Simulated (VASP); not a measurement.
# CsAuBr3 (Pm-3m) in VASP: a series of runs, part 3 of 3

VASP 6.6.1.

## (5) Single point, r2SCAN

This run uses another cell than the first one, of 31.96 Å³/atom.

Input file POSCAR:

```
CsAuBr3
1.0
    5.4265500946      0.0000000000      0.0000000000
    0.0000000000      5.4265500946      0.0000000000
    0.0000000000      0.0000000000      5.4265500946
Cs Au Br
1 1 3
Direct
    0.5000000000      0.5000000000      0.5000000000
    0.0000000000      0.0000000000      0.0000000000
    0.0000000000      0.0000000000      0.5000000000
    0.5000000000      0.0000000000      0.0000000000
    0.0000000000      0.5000000000      0.0000000000
```

Input file INCAR.step1:

```
PREC = Accurate
ENCUT = 520
ISMEAR = 1
SIGMA = 0.15
LREAL = F
LASPH = T
NELM = 80
NBANDS = 28
GGA = PE
ALGO = Normal
EDIFF = 1E-4
LWAVE = T
LCHARG = F
```

Input file INCAR.step2:

```
PREC = Accurate
ENCUT = 520
EDIFF = 1E-6
ISMEAR = 1
SIGMA = 0.15
LREAL = F
LASPH = T
NELM = 80
ALGO = Normal
ISIF = 2
LWAVE = F
LCHARG = F
METAGGA = R2SCAN
LMIXTAU = T
NBANDS = 28
ISTART = 1
```

Input file KPOINTS:

```
regular mesh
0
Gamma
  4 4 4
```

Potentials or basis: VASP PAW PBE potentials, release 64 (Cs_sv, Au, Br).

Launch:

```sh
cat potpaw_PBE.64/Cs_sv/POTCAR potpaw_PBE.64/Au/POTCAR potpaw_PBE.64/Br/POTCAR > POTCAR
cp INCAR.step1 INCAR
mpirun -np 1 vasp_std > vasp.out
cp INCAR.step2 INCAR
mpirun -np 1 vasp_std > vasp.out
```

OUTCAR:

```text
PREC = Accurate
   ENCUT = 520
   EDIFF = 1E-6
   ISMEAR = 1
   LREAL = F
   LASPH = T
   NELM = 80
   ISIF = 2
   METAGGA = R2SCAN
   ISTART = 1

 ion  position               nearest neighbor table
   1  0.500  0.500  0.500-
   2  0.000  0.000  0.000-   3 2.71   4 2.71   5 2.71   3 2.71   5 2.71   4 2.71
   3  0.000  0.000  0.500-   2 2.71   2 2.71
   4  0.500  0.000  0.000-   2 2.71   2 2.71
   5  0.000  0.500  0.000-   2 2.71   2 2.71

  LATTYP: Found a simple cubic cell.
 ALAT       =     5.4265500946

  Lattice vectors:

 A1 = (   5.4265500946,   0.0000000000,   0.0000000000)
 A2 = (   0.0000000000,   5.4265500946,   0.0000000000)
 A3 = (   0.0000000000,   0.0000000000,   5.4265500946)

Analysis of symmetry for initial positions (statically):
=====================================================================
 Subroutine PRICEL returns:
 Original cell was already a primitive cell.

 Routine SETGRP: Setting up the symmetry group for a
 simple cubic supercell.

 Subroutine GETGRP returns: Found 48 space group operations
 (whereof 48 operations were pure point group operations)
 out of a pool of 48 trial point group operations.

The static configuration has the point symmetry O_h .

Analysis of symmetry for dynamics (positions and initial velocities):
=====================================================================
 Subroutine PRICEL returns:
 Original cell was already a primitive cell.

 Routine SETGRP: Setting up the symmetry group for a
 simple cubic supercell.

 Subroutine GETGRP returns: Found 48 space group operations
 (whereof 48 operations were pure point group operations)
 out of a pool of 48 trial point group operations.

The dynamic configuration has the point symmetry O_h .

[... 104 lines left out ...]
   ISMEAR =     1;   SIGMA  =   0.15  broadening in eV -4-tet -1-fermi 0-gaus
   EFERMI_NEDOS =   21; number of points for ismear=-14 and -15
   IALGO  =     38    algorithm
   IMIX   =      4    mixing-type and parameters
     AMIX     =   0.40;   BMIX     =  1.00
     AMIX_MAG =   1.60;   BMIX_MAG =  1.00
  volume/ion in A,a.u.               =      31.96       215.67
  Fermi-wavevector in a.u.,A,eV,Ry     =   1.040269  1.965823 14.723674  1.082159
  Thomas-Fermi vector in A             =   2.174837
   LORBIT       =      0    0 simple, 1 ext, 2 COOP (PROOUT), +10 PAW based schemes
   METAGGA = R2SCAN    functional components
   LHFCALC =     F    Hartree Fock is set to
   AEXX    =    0.0000 exact exchange contribution
   IVDW    =     0    specifies the selected vdW correction
   LEPSILON=     F    determine dielectric tensor
   LRPA    =     F    only Hartree local field effects (RPA)
 non-spin polarized calculation
 Methfessel and Paxton  Order N= 1 SIGMA  =   0.15
  energy-cutoff  :      520.00
  volume of cell :      159.80
 maximum number of plane-waves:      4337
   NGX = 21   NGY = 21   NGZ = 21

 number of electron      40.9999997 magnetization

 Free energy of the ion-electron system (eV)
  ---------------------------------------------------
  ext. energy  EPLUGINS =         0.00000000
  ---------------------------------------------------
  free energy    TOTEN  =      -120.22978245 eV

  energy without entropy =     -120.22695800  energy(sigma->0) =     -120.22884097

 E-fermi :   1.2145     XC(G=0):  -9.0785

 val. band max:        0.8920282764   @ k =   0.5000   0.5000   0.2500
 cond. band min:       1.2571101997   @ k =   0.5000   0.2500   0.0000
 fundamental gap:      0.3650819233
 Fermi energy:         1.2145489375

 k-point     1 :       0.0000    0.0000    0.0000
  band No.  band energies     occupation
      1     -19.7076      2.00000
      2     -13.9861      2.00000
      3     -13.3985      2.00000
      4     -13.3985      2.00000
      5      -6.2211      2.00000
      6      -6.2211      2.00000
[... 299 lines left out ...]
     27       9.0794      0.00000
     28       9.0794      0.00000

------------------------ aborting loop because EDIFF is reached ----------------------------------------

  FORCE on cell =-STRESS in cart. coord.  units (eV):
  Direction    XX          YY          ZZ          XY          YZ          ZX
  --------------------------------------------------------------------------------------
  -------------------------------------------------------------------------------------
  Total       -0.1765045     -0.1765045     -0.1765045     -0.0000000      0.0000000      0.0000000
  in kB       -1.7696804     -1.7696804     -1.7696804     -0.0000000      0.0000000      0.0000000
  external PRESSURE =      -1.7696804 kB  Pullay stress =       0.0000000 kB

 VOLUME and BASIS-vectors are now :
 -----------------------------------------------------------------------------
  energy-cutoff  :      520.00
  volume of cell :      159.80
      direct lattice vectors                 reciprocal lattice vectors
     5.426550095  0.000000000  0.000000000     0.184279143  0.000000000  0.000000000
     0.000000000  5.426550095  0.000000000     0.000000000  0.184279143  0.000000000
     0.000000000  0.000000000  5.426550095     0.000000000  0.000000000  0.184279143

 POSITION                                       TOTAL-FORCE (eV/Angst)
 -----------------------------------------------------------------------------------
      2.71328      2.71328      2.71328         0.000000      0.000000      0.000000
      0.00000      0.00000      0.00000         0.000000      0.000000      0.000000
      0.00000      0.00000      2.71328         0.000000      0.000000      0.000000
      2.71328      0.00000      0.00000         0.000000      0.000000      0.000000
      0.00000      2.71328      0.00000         0.000000      0.000000      0.000000
 -----------------------------------------------------------------------------------
    total drift:                                0.000000      0.000000     -0.000000

  FREE ENERGIE OF THE ION-ELECTRON SYSTEM (eV)
  ---------------------------------------------------
  free  energy   TOTEN  =      -120.2297824475 eV

  energy  without entropy=     -120.2269580022  energy(sigma->0) =     -120.22884097
```

OUTCAR.step1:

```text
PREC = Accurate
   ENCUT = 520
   ISMEAR = 1
   LREAL = F
[... 525 lines left out ...]
      0.00000      0.00000      0.00000         0.000000      0.000000      0.000000
      0.00000      0.00000      2.71328         0.000000      0.000000      0.000000
      2.71328      0.00000      0.00000         0.000000      0.000000      0.000000
      0.00000      2.71328      0.00000         0.000000      0.000000      0.000000
 -----------------------------------------------------------------------------------
    total drift:                                0.000000      0.000000     -0.000000

  FREE ENERGIE OF THE ION-ELECTRON SYSTEM (eV)
  ---------------------------------------------------
  free  energy   TOTEN  =       -13.1290680643 eV

  energy  without entropy=      -13.1283456383  energy(sigma->0) =      -13.12882726
```

OSZICAR.step1:

```text
N       E                     dE             d eps       ncg     rms          rms(c)
DAV:   1     0.274143236765E+03    0.27414E+03   -0.17505E+04   568   0.123E+03
DAV:   2     0.639803859617E+01   -0.26775E+03   -0.26044E+03   700   0.232E+02
DAV:   3    -0.140774390563E+02   -0.20475E+02   -0.20373E+02   696   0.702E+01
DAV:   4    -0.143276360958E+02   -0.25020E+00   -0.24996E+00   664   0.866E+00
DAV:   5    -0.143301128909E+02   -0.24768E-02   -0.24763E-02   708   0.863E-01    0.103E+01
DAV:   6    -0.131425460080E+02    0.11876E+01   -0.43903E+00   640   0.152E+01    0.815E+00
DAV:   7    -0.131426215249E+02   -0.75517E-04   -0.53472E-01   620   0.357E+00    0.439E+00
DAV:   8    -0.131291259187E+02    0.13496E-01   -0.55501E-02   680   0.135E+00    0.717E-01
DAV:   9    -0.131287573918E+02    0.36853E-03   -0.52769E-03   720   0.671E-01    0.162E-01
DAV:  10    -0.131290377918E+02   -0.28040E-03   -0.12013E-03   628   0.172E-01    0.473E-02
DAV:  11    -0.131290680643E+02   -0.30272E-04   -0.95632E-05   444   0.768E-02
   1 F= -.13129068E+02 E0= -.13128827E+02  d E =-.722426E-03
```

It took 79 s on 1 thread of AMD EPYC 9R45 (Zen 5), shared host; peak memory 0.25 GiB.

What came out:

```
Free energy            : -120.2298 eV
Pressure               : -0.2 GPa
Band gap on the k mesh : zero (an odd number of electrons rules out a gap without spin polarisation)
```

Levels at points of the mesh, in eV from the Fermi level:
```csv
k point,band 16,band 17,band 18,band 19,band 20,band 21,band 22,band 23,band 24,band 25
"(0.00, 0.00, 0.00)",-1.81,-1.81,-1.81,-1.43,-1.43,-1.43,0.24,4.88,5.15,5.15
"(0.50, 0.00, 0.00)",-2.04,-1.81,-1.69,-1.69,-1.38,-1.38,3.89,6.34,6.62,6.88
"(0.50, 0.50, 0.00)",-2.04,-1.84,-1.50,-1.50,-1.10,1.20,5.50,6.85,6.85,7.01
"(0.50, 0.50, 0.50)",-1.60,-1.08,-1.08,-1.08,1.21,1.21,5.33,5.33,5.33,6.33
```

Caveat: the PAW data sets were made with another functional, which shifts forces and pressure a little; spin-orbit coupling is left out, which moves the levels of the heavy elements; an odd number of electrons without spin polarisation forces a metal; a magnetic or distorted state may lie lower.

## (6) The runs side by side

| cell | gap on the mesh (eV) | pressure (GPa) |
| --- | --- | --- |
| a = 5.284 Å, 5 atoms | none | 3.3 |
| a = 5.332 Å, 5 atoms | none | 1.9 |
| a = 5.380 Å, 5 atoms | none | 0.8 |
| a = 5.427 Å, 5 atoms | none | -0.2 |

Alike in all rows: task single point; level r2SCAN; potentials or basis VASP PAW PBE potentials, release 64 (Cs_sv, Au, Br); no spin polarisation; k mesh 4 × 4 × 4; cutoff (eV) 520; smearing methfessel-paxton 0.15 eV.

Caveats: the PAW data sets were made with another functional, which shifts forces and pressure a little; spin-orbit coupling is left out, which moves the levels of the heavy elements; an odd number of electrons without spin polarisation forces a metal; a magnetic or distorted state may lie lower; the cell stands under pressure (at least some runs).

Absolute energies hang on the potentials; compare differences alone.

The gap in the log of VASP goes by the Fermi energy; the results here count the filled bands.